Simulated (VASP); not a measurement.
# ZnH3CNO3 (Pna2_1) in VASP: electric field gradients with PBE

Aim: the electric field gradients of ZnH3CNO3 with PBE.

Everything below comes from runs of VASP 6.6.1. Logs are shortened: lines on timing, memory, paths and dates and some standing lists are left out, and cuts for length are marked.

### 1 The cell of the first run

It takes space group Pna2_1 (No. 33, orthorhombic). The conventional cell has a = 9.354 Å, b = 7.494 Å, c = 5.324 Å, α = 90.00°, β = 90.00°, γ = 90.00°. Within 3.3 Å of Zn (site symmetry 1) lie 6 O at 1.95 to 3.04 Å and 1 N at 1.99 Å and 6 H at 2.46 to 3.24 Å and 3 C at 2.80 to 2.86 Å. Within 1.4 Å of H (site symmetry 1) lie 1 N at 1.02 Å. H (site symmetry 1) has 1 N at 1.02 Å within 1.4 Å. H (site symmetry 1) has 1 N at 1.02 Å within 1.4 Å. C (site symmetry 1) has 3 O at 1.27 to 1.29 Å within 1.7 Å. N (site symmetry 1) has 3 H at 1.02 Å within 1.4 Å. Within 1.7 Å of O (site symmetry 1) lie 1 C at 1.29 Å. Within 1.7 Å of O (site symmetry 1) lie 1 C at 1.29 Å.

### 2 Electric field gradients, PBE

Contents of INCAR:

```
SYSTEM = ZnH3CNO3
ALGO = Fast
EDIFF = 1E-8
ENCUT = 520
GGA = PE
ISIF = 2
ISMEAR = -1
LASPH = .TRUE.
LCHARG = .FALSE.
LEFG = .TRUE.
LREAL = Auto
LWAVE = .FALSE.
NBANDS = 108
NELM = 100
PREC = Accurate
SIGMA = 0.02
```

Contents of KPOINTS:

```
k-points
0
G
  3 3 4
  0 0 0
```

Contents of POSCAR:

```
ZnH3CNO3
1.0
    9.3543294000      0.0000000000      0.0000000000
    0.0000000000      7.4940457600      0.0000000000
    0.0000000000      0.0000000000      5.3238318800
Zn H C N O
4 12 4 4 12
Direct
    0.6474978500      0.6749750100      0.7576515600
    0.3525021500      0.3250249900      0.2576515600
    0.8525021500      0.1749750100      0.2576515600
    0.1474978500      0.8250249900      0.7576515600
    0.8881775300      0.4544888800      0.5512741700
    0.1118224700      0.5455111200      0.0512741700
    0.6118224700      0.9544888800      0.0512741700
    0.3881775300      0.0455111200      0.5512741700
    0.0378694600      0.3588660700      0.4577106800
    0.9621305400      0.6411339300      0.9577106800
    0.4621305400      0.8588660700      0.9577106800
    0.5378694600      0.1411339300      0.4577106800
    0.9403669500      0.2668880400      0.6839695800
    0.0596330500      0.7331119600      0.1839695800
    0.5596330500      0.7668880400      0.1839695800
    0.4403669500      0.2331119600      0.6839695800
    0.8809192800      0.8518590800      0.5169983800
    0.1190807200      0.1481409200      0.0169983800
    0.6190807200      0.3518590800      0.0169983800
    0.3809192800      0.6481409200      0.5169983800
    0.9360512500      0.3344713300      0.5171430800
    0.0639487500      0.6655286700      0.0171430800
    0.5639487500      0.8344713300      0.0171430800
    0.4360512500      0.1655286700      0.5171430800
    0.5153797000      0.6138242300      0.4868877300
    0.4846203000      0.3861757700      0.9868877300
    0.9846203000      0.1138242300      0.9868877300
    0.0153797000      0.8861757700      0.4868877300
    0.8427980800      0.7119919800      0.6409761000
    0.1572019200      0.2880080200      0.1409761000
    0.6572019200      0.2119919800      0.1409761000
    0.3427980800      0.7880080200      0.6409761000
    0.7138570800      0.4533029500      0.9209877200
    0.2861429200      0.5466970500      0.4209877200
    0.7861429200      0.9533029500      0.4209877200
    0.2138570800      0.0466970500      0.9209877200
```

Potentials or basis: VASP PAW PBE potentials, release 64 (Zn, H, C, N, O).

Started as:

```
$ cat potpaw_PBE.64/Zn/POTCAR potpaw_PBE.64/H/POTCAR potpaw_PBE.64/C/POTCAR potpaw_PBE.64/N/POTCAR potpaw_PBE.64/O/POTCAR > POTCAR
$ mpirun -np 1 vasp_std > vasp.out
```

OUTCAR:

```text
SYSTEM = ZnH3CNO3
   EDIFF = 1E-8
   ENCUT = 520
   GGA = PE
   ISIF = 2
   ISMEAR = -1
   LASPH = .TRUE.
   LREAL = Auto
   NELM = 100
   PREC = Accurate

 ion  position               nearest neighbor table
   1  0.647  0.675  0.758-  29 1.95  25 1.95  33 1.98  23 1.99
   2  0.353  0.325  0.258-  30 1.95  26 1.95  34 1.98  24 1.99
   3  0.853  0.175  0.258-  31 1.95  27 1.95  35 1.98  21 1.99
   4  0.147  0.825  0.758-  32 1.95  28 1.95  36 1.98  22 1.99
   5  0.888  0.454  0.551-  21 1.02
   6  0.112  0.546  0.051-  22 1.02
   7  0.612  0.954  0.051-  23 1.02
   8  0.388  0.046  0.551-  24 1.02
   9  0.038  0.359  0.458-  21 1.02
  10  0.962  0.641  0.958-  22 1.02
  11  0.462  0.859  0.958-  23 1.02
  12  0.538  0.141  0.458-  24 1.02
  13  0.940  0.267  0.684-  21 1.02
  14  0.060  0.733  0.184-  22 1.02
  15  0.560  0.767  0.184-  23 1.02
  16  0.440  0.233  0.684-  24 1.02
  17  0.881  0.852  0.517-  35 1.27  29 1.29  28 1.29
[... 5 lines left out ...]
  23  0.564  0.834  0.017-  11 1.02   7 1.02  15 1.02   1 1.99
  24  0.436  0.166  0.517-  12 1.02   8 1.02  16 1.02   2 1.99
  25  0.515  0.614  0.487-  20 1.29   1 1.95
  26  0.485  0.386  0.987-  19 1.29   2 1.95
  27  0.985  0.114  0.987-  18 1.29   3 1.95
  28  0.015  0.886  0.487-  17 1.29   4 1.95
  29  0.843  0.712  0.641-  17 1.29   1 1.95
  30  0.157  0.288  0.141-  18 1.29   2 1.95
  31  0.657  0.212  0.141-  19 1.29   3 1.95
  32  0.343  0.788  0.641-  20 1.29   4 1.95
  33  0.714  0.453  0.921-  19 1.27   1 1.98
  34  0.286  0.547  0.421-  20 1.27   2 1.98
  35  0.786  0.953  0.421-  17 1.27   3 1.98
  36  0.214  0.047  0.921-  18 1.27   4 1.98

  LATTYP: Found a simple orthorhombic cell.
 ALAT       =     5.3238318800
 B/A-ratio  =     1.4076413247
 C/A-ratio  =     1.7570670169

  Lattice vectors:

 A1 = (   0.0000000000,   0.0000000000,  -5.3238318800)
 A2 = (   0.0000000000,   7.4940457600,   0.0000000000)
 A3 = (   9.3543294000,   0.0000000000,   0.0000000000)

Analysis of symmetry for initial positions (statically):
=====================================================================
 Subroutine PRICEL returns:
 Original cell was already a primitive cell.

 Routine SETGRP: Setting up the symmetry group for a
 simple orthorhombic supercell.

 Subroutine GETGRP returns: Found  4 space group operations
 (whereof  1 operations were pure point group operations)
 out of a pool of  8 trial point group operations.

The static configuration has the point symmetry C_1 .
 The point group associated with its full space group is C_2v.

Analysis of symmetry for dynamics (positions and initial velocities):
=====================================================================
 Subroutine PRICEL returns:
 Original cell was already a primitive cell.

 Routine SETGRP: Setting up the symmetry group for a
 simple orthorhombic supercell.

 Subroutine GETGRP returns: Found  4 space group operations
 (whereof  1 operations were pure point group operations)
 out of a pool of  8 trial point group operations.

The dynamic configuration has the point symmetry C_1 .
 The point group associated with its full space group is C_2v.

 Subroutine INISYM returns: Found  4 space group operations
 (whereof  1 operations are pure point group operations),
 and found     1 'primitive' translations

----------------------------------------------------------------------------------------

                                     Primitive cell

  volume of cell :     373.2101

  direct lattice vectors                    reciprocal lattice vectors
     9.354329400  0.000000000  0.000000000     0.106902372  0.000000000  0.000000000
     0.000000000  7.494045760  0.000000000     0.000000000  0.133439271  0.000000000
     0.000000000  0.000000000  5.323831880     0.000000000  0.000000000  0.187834632

  length of vectors
[... 141 lines left out ...]
   IBRION =     -1    ionic relax: 0-MD 1-quasi-New 2-CG
   NFREE  =      0    steps in history (QN), initial steepest desc. (CG)
   ISIF   =      2    stress and relaxation
   ISYM   =      2    0-nonsym 1-usesym 2-fastsym
   POTIM  = 0.5000    time-step for ionic-motion
   TEBEG  =    0.0;   TEEND  =   0.0 temperature during run
   PSTRESS=    0.0 pullay stress
   NELECT =     168.0000    total number of electrons
   NUPDOWN=      -1.0000    fix difference up-down
   EMIN   =  10.00;   EMAX   =-10.00  energy-range for DOS
   EFERMI =   0.00;   METHOD = LEGACY
   ISMEAR =    -1;   SIGMA  =   0.02  broadening in eV -4-tet -1-fermi 0-gaus
   EFERMI_NEDOS =   21; number of points for ismear=-14 and -15
   IALGO  =     68    algorithm
   IMIX   =      4    mixing-type and parameters
     AMIX     =   0.40;   BMIX     =  1.00
     AMIX_MAG =   1.60;   BMIX_MAG =  1.00
  volume/ion in A,a.u.               =      10.37        69.96
  Fermi-wavevector in a.u.,A,eV,Ry     =   1.254662  2.370968 21.417982  1.574177
  Thomas-Fermi vector in A             =   2.388456
   LORBIT       =      0    0 simple, 1 ext, 2 COOP (PROOUT), +10 PAW based schemes
   GGA     = PE    functional components
   LHFCALC =     F    Hartree Fock is set to
   AEXX    =    0.0000 exact exchange contribution
   IVDW    =     0    specifies the selected vdW correction
   LEPSILON=     F    determine dielectric tensor
   LRPA    =     F    only Hartree local field effects (RPA)
 non-spin polarized calculation
 RMM-DIIS sequential band-by-band and
  energy-cutoff  :      520.00
  volume of cell :      373.21
 maximum number of plane-waves:     10096
 NGX is ok and might be reduce to    70
   NGX = 35   NGY = 27   NGZ = 19

 number of electron     167.9999894 magnetization

 Free energy of the ion-electron system (eV)
  ---------------------------------------------------
  ext. energy  EPLUGINS =         0.00000000
  ---------------------------------------------------
  free energy    TOTEN  =      -210.41526299 eV

  energy without entropy =     -210.41526299  energy(sigma->0) =     -210.41526299

 E-fermi :  -0.1714     XC(G=0):  -8.5949

 val. band max:       -0.6130297958   @ k =   0.0000   0.0000   0.0000
 cond. band min:       3.3875174941   @ k =   0.0000   0.0000   0.0000
 fundamental gap:      4.0005472899
 Fermi energy:        -0.1713902957

 k-point     1 :       0.0000    0.0000    0.0000
  band No.  band energies     occupation
      1     -22.6369      2.00000
      2     -22.5625      2.00000
      3     -22.5413      2.00000
      4     -22.5229      2.00000
      5     -19.5532      2.00000
      6     -19.5439      2.00000
[... 1177 lines left out ...]
     95       6.7596      0.00000
     96       6.7596      0.00000
 [bands above 96 left out]

------------------------ aborting loop because EDIFF is reached ----------------------------------------

  FORCE on cell =-STRESS in cart. coord.  units (eV):
  Direction    XX          YY          ZZ          XY          YZ          ZX
  --------------------------------------------------------------------------------------
  -------------------------------------------------------------------------------------
  Total       13.5552743     11.2758810      8.8928496      0.0000000      0.0000000      0.0000000
  in kB       58.1923053     48.4069516     38.1766836      0.0000000      0.0000000      0.0000000
  external PRESSURE =      48.2586468 kB  Pullay stress =       0.0000000 kB

 VOLUME and BASIS-vectors are now :
 -----------------------------------------------------------------------------
  energy-cutoff  :      520.00
  volume of cell :      373.21
      direct lattice vectors                 reciprocal lattice vectors
     9.354329400  0.000000000  0.000000000     0.106902372  0.000000000  0.000000000
     0.000000000  7.494045760  0.000000000     0.000000000  0.133439271  0.000000000
     0.000000000  0.000000000  5.323831880     0.000000000  0.000000000  0.187834632

 POSITION                                       TOTAL-FORCE (eV/Angst)
 -----------------------------------------------------------------------------------
      6.05691      5.05829      4.03361        -0.040818      0.150641      0.028167
      3.29742      2.43575      1.37169         0.040818     -0.150641      0.028167
      7.97459      1.31127      1.37169         0.040818      0.150641      0.028167
      1.37974      6.18278      4.03361        -0.040818     -0.150641      0.028167
      8.30831      3.40596      2.93489        -0.104721      0.217796      0.018285
      1.04602      4.08809      0.27298         0.104721     -0.217796      0.018285
[... 28 lines left out ...]
      7.35384      7.14410      2.24127        -0.562944      0.212803     -0.152308
      2.00049      0.34995      4.90318         0.562944     -0.212803     -0.152308
 -----------------------------------------------------------------------------------
    total drift:                               -0.000000      0.000000      0.004541

  FREE ENERGIE OF THE ION-ELECTRON SYSTEM (eV)
  ---------------------------------------------------
  free  energy   TOTEN  =      -210.4152629918 eV

  energy  without entropy=     -210.4152629918  energy(sigma->0) =     -210.41526299

 Electric field gradients (V/A^2)
---------------------------------------------------------------------
 ion       V_xx      V_yy      V_zz      V_xy      V_xz      V_yz
---------------------------------------------------------------------
   1     -10.906    15.470    -4.564    22.616     5.321   -26.764
   2     -10.906    15.470    -4.564    22.616    -5.321    26.764
   3     -10.906    15.470    -4.564   -22.616    -5.321   -26.764
   4     -10.906    15.470    -4.564   -22.616     5.321    26.764
   5      -6.249    21.409   -15.160   -19.946    -4.623     6.590
   6      -6.249    21.409   -15.160   -19.946     4.623    -6.590
[... 28 lines left out ...]
  35     -18.281    19.837    -1.555   -83.010    50.243   -23.833
  36     -18.281    19.837    -1.555   -83.010   -50.243    23.833
---------------------------------------------------------------------

 Electric field gradients after diagonalization (V/A^2)
 (convention: |V_zz| > |V_xx| > |V_yy|)
----------------------------------------------------------------------
 ion       V_xx      V_yy      V_zz     asymmetry (V_yy - V_xx)/ V_zz
----------------------------------------------------------------------
   1     -36.540    -2.808    39.348       0.857
   2     -36.540    -2.808    39.348       0.857
   3     -36.540    -2.808    39.348       0.857
   4     -36.540    -2.808    39.348       0.857
   5     -17.616   -15.554    33.170       0.062
   6     -17.616   -15.554    33.170       0.062
[... 28 lines left out ...]
  35     -92.195   -16.936   109.131       0.690
  36     -92.195   -16.936   109.131       0.690
----------------------------------------------------------------------

           NMR quadrupolar parameters

 Cq : quadrupolar parameter    Cq=e*Q*V_zz/h
 eta: asymmetry parameters     (V_yy - V_xx)/ V_zz
 Q  : nuclear electric quadrupole moment in mb (millibarn)
----------------------------------------------------------------------
 ion       Cq(MHz)       eta       Q (mb)
----------------------------------------------------------------------
   1       0.095       0.857       1.000
   2       0.095       0.857       1.000
   3       0.095       0.857       1.000
   4       0.095       0.857       1.000
   5       0.080       0.062       1.000
   6       0.080       0.062       1.000
[... 28 lines left out ...]
  35       0.264       0.690       1.000
  36       0.264       0.690       1.000
----------------------------------------------------------------------
```

Wall time 8.6 min (1 thread of AMD EPYC 9R45 (Zen 5), shared host); peak memory 0.57 GiB.

What came out:

| Property | Result |
| --- | --- |
| Free energy | -210.4153 eV |
| Pressure | 4.8 GPa |
| Largest force | 0.621 eV/Å |
| Band gap on the k mesh | 4.00 eV |
| Largest electric field gradient by atom | Zn +39.3; H +33.2, +34.1, +32.4 (each value once); C +33.7; N -37.9; O +120.4, +117.0, +109.1 (each value once) V/Å² |

Forces on the atoms (eV/Å):
```
Zn  -0.041  0.151  0.028
Zn   0.041 -0.151  0.028
Zn   0.041  0.151  0.028
Zn  -0.041 -0.151  0.028
H   -0.105  0.218  0.018
H    0.105 -0.218  0.018
H    0.105  0.218  0.018
H   -0.105 -0.218  0.018
H    0.211  0.033 -0.068
H   -0.211 -0.033 -0.068
H   -0.211  0.033 -0.068
H    0.211 -0.033 -0.068
H    0.015 -0.115  0.216
H   -0.015  0.115  0.216
H   -0.015 -0.115  0.216
H    0.015  0.115  0.216
C    0.017 -0.009 -0.008
C   -0.017  0.009 -0.008
C   -0.017 -0.009 -0.008
C    0.017  0.009 -0.008
N   -0.038 -0.001 -0.037
N    0.038  0.001 -0.037
N    0.038 -0.001 -0.037
N   -0.038  0.001 -0.037
O    0.485 -0.150 -0.279
O   -0.485  0.150 -0.279
O   -0.485 -0.150 -0.279
O    0.485  0.150 -0.279
O    0.028 -0.526  0.282
O   -0.028  0.526  0.282
O   -0.028 -0.526  0.282
O    0.028  0.526  0.282
O    0.563  0.213 -0.152
O   -0.563 -0.213 -0.152
O   -0.563  0.213 -0.152
O    0.563 -0.213 -0.152
```

Stress tensor (GPa, compression positive):
```
5.82 0.00 0.00
0.00 4.84 0.00
0.00 0.00 3.82
```

Electric field gradients, principal values (V/Å²):
| atom | least | middle | greatest (by size) |
| --- | --- | --- | --- |
| 1 Zn | -2.808 | -36.540 | 39.348 |
| 2 Zn | -2.808 | -36.540 | 39.348 |
| 3 Zn | -2.808 | -36.540 | 39.348 |
| 4 Zn | -2.808 | -36.540 | 39.348 |
| 5 H | -15.554 | -17.616 | 33.170 |
| 6 H | -15.554 | -17.616 | 33.170 |
| 7 H | -15.554 | -17.616 | 33.170 |
| 8 H | -15.554 | -17.616 | 33.170 |
| 9 H | -15.505 | -18.561 | 34.066 |
| 10 H | -15.505 | -18.561 | 34.066 |
| 11 H | -15.505 | -18.561 | 34.066 |
| 12 H | -15.505 | -18.561 | 34.066 |
| 13 H | -15.223 | -17.177 | 32.400 |
| 14 H | -15.223 | -17.177 | 32.400 |
| 15 H | -15.223 | -17.177 | 32.400 |
| 16 H | -15.223 | -17.177 | 32.400 |
| 17 C | -14.559 | -19.109 | 33.669 |
| 18 C | -14.559 | -19.109 | 33.669 |
| 19 C | -14.559 | -19.109 | 33.669 |
| 20 C | -14.559 | -19.109 | 33.669 |
| 21 N | 18.502 | 19.427 | -37.929 |
| 22 N | 18.502 | 19.427 | -37.929 |
| 23 N | 18.502 | 19.427 | -37.929 |
| 24 N | 18.502 | 19.427 | -37.929 |
| 25 O | -13.824 | -106.599 | 120.423 |
| 26 O | -13.824 | -106.599 | 120.423 |
| 27 O | -13.824 | -106.599 | 120.423 |
| 28 O | -13.824 | -106.599 | 120.423 |
| 29 O | -22.683 | -94.335 | 117.018 |
| 30 O | -22.683 | -94.335 | 117.018 |
| 31 O | -22.683 | -94.335 | 117.018 |
| 32 O | -22.683 | -94.335 | 117.018 |
| 33 O | -16.936 | -92.195 | 109.131 |
| 34 O | -16.936 | -92.195 | 109.131 |
| 35 O | -16.936 | -92.195 | 109.131 |
| 36 O | -16.936 | -92.195 | 109.131 |

Caveat: the cell stands under pressure; without QUAD_EFG the Cq values of the log hold for a quadrupole moment of 1 mb, not for the nuclei. A k mesh can miss the band edges.
